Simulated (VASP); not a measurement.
# LuSe (Fm-3m) in VASP: single point with PBEsol

Aim: the single point of LuSe with PBEsol.

All numbers are computed with VASP 6.6.1; they aren't measurements. Logs are shortened: lines on timing, memory, paths and dates and some standing lists are left out, and cuts for length are marked.

## Step 1: The cell of the first run

It takes space group Fm-3m (No. 225, cubic). The conventional cell has a = 5.576 Å, b = 5.576 Å, c = 5.576 Å, α = 90.00°, β = 90.00°, γ = 90.00°. Within 3.7 Å of Lu (site symmetry m-3m) lie 6 Se at 2.79 Å. Within 3.7 Å of Se (site symmetry m-3m) lie 6 Lu at 2.79 Å.

## Step 2: Single point, PBEsol

INCAR reads:

```
SYSTEM = LuSe
PREC = Accurate
ENCUT = 520
EDIFF = 1E-6
ISMEAR = -1
SIGMA = 0.05
LREAL = .FALSE.
LASPH = .TRUE.
NELM = 60
ALGO = Normal
ISIF = 2
LWAVE = .FALSE.
LCHARG = .FALSE.
GGA = PS
NBANDS = 22
```

KPOINTS reads:

```
Automatic mesh
0
G
  8 8 8
  0 0 0
```

POSCAR reads:

```
LuSe
1.0
    0.0000000000      2.7880000000      2.7880000000
    2.7880000000      0.0000000000      2.7880000000
    2.7880000000      2.7880000000      0.0000000000
Lu Se
1 1
Direct
    0.0000000000      0.0000000000      0.0000000000
    0.5000000000      0.5000000000      0.5000000000
```

Potentials or basis: VASP PAW PBE potentials, release 64 (Lu, Se).

Started as:

```sh
> cat potpaw_PBE.64/Lu/POTCAR potpaw_PBE.64/Se/POTCAR > POTCAR
> mpirun -np 1 vasp_std > vasp.out
```

OUTCAR:

```text
SYSTEM = LuSe
   PREC = Accurate
   ENCUT = 520
   EDIFF = 1E-6
   ISMEAR = -1
   LREAL = .FALSE.
   LASPH = .TRUE.
   NELM = 60
   ISIF = 2
   GGA = PS

 ion  position               nearest neighbor table
   1  0.000  0.000  0.000-   2 2.79   2 2.79   2 2.79   2 2.79   2 2.79   2 2.79
   2  0.500  0.500  0.500-   1 2.79   1 2.79   1 2.79   1 2.79   1 2.79   1 2.79

  LATTYP: Found a face centered cubic cell.
 ALAT       =     5.5760000000

  Lattice vectors:

 A1 = (   0.0000000000,   2.7880000000,   2.7880000000)
 A2 = (   2.7880000000,   0.0000000000,   2.7880000000)
 A3 = (   2.7880000000,   2.7880000000,   0.0000000000)

Analysis of symmetry for initial positions (statically):
=====================================================================
 Subroutine PRICEL returns:
 Original cell was already a primitive cell.

 Routine SETGRP: Setting up the symmetry group for a
 face centered cubic supercell.

 Subroutine GETGRP returns: Found 48 space group operations
 (whereof 48 operations were pure point group operations)
 out of a pool of 48 trial point group operations.

The static configuration has the point symmetry O_h .

Analysis of symmetry for dynamics (positions and initial velocities):
=====================================================================
 Subroutine PRICEL returns:
 Original cell was already a primitive cell.

 Routine SETGRP: Setting up the symmetry group for a
 face centered cubic supercell.

 Subroutine GETGRP returns: Found 48 space group operations
 (whereof 48 operations were pure point group operations)
 out of a pool of 48 trial point group operations.

The dynamic configuration has the point symmetry O_h .

 Subroutine INISYM returns: Found 48 space group operations
 (whereof 48 operations are pure point group operations),
 and found     1 'primitive' translations

----------------------------------------------------------------------------------------

                                     Primitive cell

  volume of cell :      43.3419

  direct lattice vectors                    reciprocal lattice vectors
     0.000000000  2.788000000  2.788000000    -0.179340029  0.179340029  0.179340029
     2.788000000  0.000000000  2.788000000     0.179340029 -0.179340029  0.179340029
     2.788000000  2.788000000  0.000000000     0.179340029  0.179340029 -0.179340029

  length of vectors
     3.942827412  3.942827412  3.942827412     0.310626042  0.310626042  0.310626042

  position of ions in fractional coordinates (direct lattice)
     0.000000000  0.000000000  0.000000000
     0.500000000  0.500000000  0.500000000

  ion indices of the primitive-cell ions
   primitive index   ion index
                 1           1
                 2           2

----------------------------------------------------------------------------------------

 KPOINTS: Automatic mesh

Automatic generation of k-mesh.
 Grid dimensions read from file:
 generate k-points for:    8    8    8

 Generating k-lattice:

  Cartesian coordinates                     Fractional coordinates (reciprocal lattice)
    -0.022417504  0.022417504  0.022417504     0.125000000  0.000000000  0.000000000
     0.022417504 -0.022417504  0.022417504     0.000000000  0.125000000  0.000000000
     0.022417504  0.022417504 -0.022417504     0.000000000  0.000000000  0.125000000

  Length of vectors
     0.038828255  0.038828255  0.038828255

  Shift w.r.t. Gamma in fractional coordinates (k-lattice)
     0.000000000  0.000000000  0.000000000

 Subroutine IBZKPT returns following result:
 ===========================================

 Found     29 irreducible k-points:

 Following reciprocal coordinates:
            Coordinates               Weight
  0.000000  0.000000  0.000000      1.000000
  0.125000  0.000000  0.000000      8.000000
  0.250000  0.000000  0.000000      8.000000
  0.375000  0.000000  0.000000      8.000000
  0.500000  0.000000  0.000000      4.000000
  0.125000  0.125000  0.000000      6.000000
[... 16 lines left out ...]
  0.500000  0.250000  0.125000     48.000000
 -0.375000  0.250000  0.125000     24.000000
 [... further k-points ...]
   k-points           NKPTS =     29   k-points in BZ     NKDIM =     29   number of bands    NBANDS=     22
   number of dos      NEDOS =    301   number of ions     NIONS =      2
   total plane-waves  NPLWV =  27000
   dimension x,y,z NGX =    30 NGY =   30 NGZ =   30
   dimension x,y,z NGXF=    60 NGYF=   60 NGZF=   60
   ions per type =               1   1
   NGX,Y,Z   is equivalent  to a cutoff of  12.65, 12.65, 12.65 a.u.
   NGXF,Y,Z  is equivalent  to a cutoff of  25.30, 25.30, 25.30 a.u.
 SYSTEM =  LuSe
   PREC   = accura    normal or accurate (medium, high low for compatibility)
   ISTART =      0    job   : 0-new  1-cont  2-samecut
   ICHARG =      2    charge: 1-file 2-atom 10-const
   ISPIN  =      1    spin polarized calculation?
   LNONCOLLINEAR =      F non collinear calculations
   LSORBIT =      F    spin-orbit coupling
   LASPH  =      T    aspherical Exc in radial PAW
   ENCUT  =  520.0 eV  38.22 Ry    6.18 a.u.   7.33  7.33  7.33*2*pi/ulx,y,z
   NELM   =     60;   NELMIN=  2; NELMDL= -5     # of ELM steps
   EDIFF  = 0.1E-05   stopping-criterion for ELM
   LREAL  =      F    real-space projection
   EDIFFG = 0.1E-04   stopping-criterion for IOM
   NSW    =      0    number of steps for IOM
   IBRION =     -1    ionic relax: 0-MD 1-quasi-New 2-CG
   NFREE  =      0    steps in history (QN), initial steepest desc. (CG)
   ISIF   =      2    stress and relaxation
   ISYM   =      2    0-nonsym 1-usesym 2-fastsym
   POTIM  = 0.5000    time-step for ionic-motion
   TEBEG  =    0.0;   TEEND  =   0.0 temperature during run
   PSTRESS=    0.0 pullay stress
   NELECT =      31.0000    total number of electrons
   NUPDOWN=      -1.0000    fix difference up-down
   EMIN   =  10.00;   EMAX   =-10.00  energy-range for DOS
   EFERMI =   0.00;   METHOD = LEGACY
   ISMEAR =    -1;   SIGMA  =   0.05  broadening in eV -4-tet -1-fermi 0-gaus
   EFERMI_NEDOS =   21; number of points for ismear=-14 and -15
   IALGO  =     38    algorithm
   IMIX   =      4    mixing-type and parameters
     AMIX     =   0.40;   BMIX     =  1.00
     AMIX_MAG =   1.60;   BMIX_MAG =  1.00
  volume/ion in A,a.u.               =      21.67       146.24
  Fermi-wavevector in a.u.,A,eV,Ry     =   1.464061  2.766675 29.163759  2.143476
  Thomas-Fermi vector in A             =   2.580082
   LORBIT       =      0    0 simple, 1 ext, 2 COOP (PROOUT), +10 PAW based schemes
   GGA     = PS    functional components
   LHFCALC =     F    Hartree Fock is set to
   AEXX    =    0.0000 exact exchange contribution
   IVDW    =     0    specifies the selected vdW correction
   LEPSILON=     F    determine dielectric tensor
   LRPA    =     F    only Hartree local field effects (RPA)
 non-spin polarized calculation
  energy-cutoff  :      520.00
  volume of cell :       43.34
 maximum number of plane-waves:      1211
 NGX is ok and might be reduce to    30
   NGX = 15   NGY = 15   NGZ = 15

 number of electron      30.9999993 magnetization

 Free energy of the ion-electron system (eV)
  ---------------------------------------------------
  ext. energy  EPLUGINS =         0.00000000
  ---------------------------------------------------
  free energy    TOTEN  =       -12.03032222 eV

  energy without entropy =      -12.02011053  energy(sigma->0) =      -12.02521637

 E-fermi :   5.7136     XC(G=0): -11.2488

 val. band max:        5.6731296150   @ k =   0.3750   0.1250   0.0000
 cond. band min:       5.8230602503   @ k =   0.1250   0.0000   0.0000
 fundamental gap:      0.1499306354
 Fermi energy:         5.7136420402

 k-point     1 :       0.0000    0.0000    0.0000
  band No.  band energies     occupation
      1     -51.5937      2.00000
      2     -22.2602      2.00000
      3     -22.2602      2.00000
      4     -22.2602      2.00000
      5     -10.1205      2.00000
      6      -0.4808      2.00000
[... 14 lines left out ...]
     21       6.4137      0.00000
     22      12.2419      0.00000

 k-point     2 :       0.1250    0.0000    0.0000
  band No.  band energies     occupation
      1     -51.5929      2.00000
      2     -22.2895      2.00000
      3     -22.2623      2.00000
      4     -22.2623      2.00000
      5      -9.9570      2.00000
      6      -0.5154      2.00000
[... 14 lines left out ...]
     21       7.2140      0.00000
     22      12.9416      0.00000

 k-point     3 :       0.2500    0.0000    0.0000
  band No.  band energies     occupation
      1     -51.5911      2.00000
      2     -22.3592      2.00000
      3     -22.2675      2.00000
      4     -22.2675      2.00000
      5      -9.5316      2.00000
      6      -0.7479      2.00000
[... 14 lines left out ...]
     21       9.1718      0.00000
     22      13.3300      0.00000

 k-point     4 :       0.3750    0.0000    0.0000
  band No.  band energies     occupation
      1     -51.5894      2.00000
      2     -22.4272      2.00000
      3     -22.2727      2.00000
      4     -22.2727      2.00000
      5      -9.0452      2.00000
      6      -1.5875      2.00000
[... 14 lines left out ...]
     21      10.7250      0.00000
     22      13.1691      0.00000

 k-point     5 :       0.5000    0.0000    0.0000
  band No.  band energies     occupation
      1     -51.5886      2.00000
      2     -22.4549      2.00000
      3     -22.2749      2.00000
      4     -22.2749      2.00000
      5      -8.8175      2.00000
      6      -2.0343      2.00000
[... 417 lines left out ...]
 k-point    22 :       0.3750    0.2500    0.1250
  band No.  band energies     occupation
      1     -51.5898      2.00000
      2     -22.3703      2.00000
      3     -22.3015      2.00000
      4     -22.2768      2.00000
      5      -9.3322      2.00000
      6      -0.8825      2.00000
[... 14 lines left out ...]
     21      11.2214      0.00000
     22      13.0057      0.00000

 k-point    23 :       0.5000    0.2500    0.1250
  band No.  band energies     occupation
      1     -51.5883      2.00000
      2     -22.4056      2.00000
      3     -22.3173      2.00000
      4     -22.2855      2.00000
      5      -9.0386      2.00000
      6      -1.2196      2.00000
[... 14 lines left out ...]
     21      11.3964      0.00000
     22      12.5491      0.00000

 k-point    24 :      -0.3750    0.2500    0.1250
  band No.  band energies     occupation
      1     -51.5877      2.00000
      2     -22.4210      2.00000
      3     -22.3207      2.00000
      4     -22.2912      2.00000
      5      -8.9107      2.00000
      6      -1.3714      2.00000
[... 14 lines left out ...]
     21      11.0334      0.00000
     22      13.1838      0.00000

 [... further k-points ...]

------------------------ aborting loop because EDIFF is reached ----------------------------------------

  FORCE on cell =-STRESS in cart. coord.  units (eV):
  Direction    XX          YY          ZZ          XY          YZ          ZX
  --------------------------------------------------------------------------------------
  -------------------------------------------------------------------------------------
  Total       -0.1882030     -0.1882030     -0.1882030      0.0000000     -0.0000000     -0.0000000
  in kB       -6.9571104     -6.9571104     -6.9571104      0.0000000     -0.0000000     -0.0000000
  external PRESSURE =      -6.9571104 kB  Pullay stress =       0.0000000 kB

 VOLUME and BASIS-vectors are now :
 -----------------------------------------------------------------------------
  energy-cutoff  :      520.00
  volume of cell :       43.34
      direct lattice vectors                 reciprocal lattice vectors
     0.000000000  2.788000000  2.788000000    -0.179340029  0.179340029  0.179340029
     2.788000000  0.000000000  2.788000000     0.179340029 -0.179340029  0.179340029
     2.788000000  2.788000000  0.000000000     0.179340029  0.179340029 -0.179340029

 POSITION                                       TOTAL-FORCE (eV/Angst)
 -----------------------------------------------------------------------------------
      0.00000      0.00000      0.00000        -0.000000     -0.000000     -0.000000
      2.78800      2.78800      2.78800         0.000000      0.000000      0.000000
 -----------------------------------------------------------------------------------
    total drift:                               -0.000000      0.000000      0.000000

  FREE ENERGIE OF THE ION-ELECTRON SYSTEM (eV)
  ---------------------------------------------------
  free  energy   TOTEN  =       -12.0303222218 eV

  energy  without entropy=      -12.0201105252  energy(sigma->0) =      -12.02521637
```

It used 78 s of CPU time on 1 thread of AMD EPYC 7R13 Processor (Zen 3), with other jobs on the host.

What came out:

```yaml
Free_energy: -12.0303 eV
Pressure: -0.7 GPa
```

Levels at points of the mesh, in eV from the Fermi level:
```csv
k point,band 12,band 13,band 14,band 15,band 16,band 17,band 18,band 19,band 20,band 21
"(0.00, 0.00, 0.00)",-6.02,-2.90,-2.90,-2.90,-0.21,-0.21,-0.21,0.28,0.70,0.70
"(0.50, 0.00, 0.00)",-6.01,-6.01,-5.14,-5.14,1.61,2.61,2.73,2.73,5.57,5.57
"(0.50, 0.50, 0.00)",-6.03,-6.02,-4.02,-4.02,-2.39,1.13,1.98,3.79,3.79,4.20
```

Caveat: the PAW data sets were made with another functional, which shifts forces and pressure a little; spin-orbit coupling is left out, which moves the levels of the heavy elements.
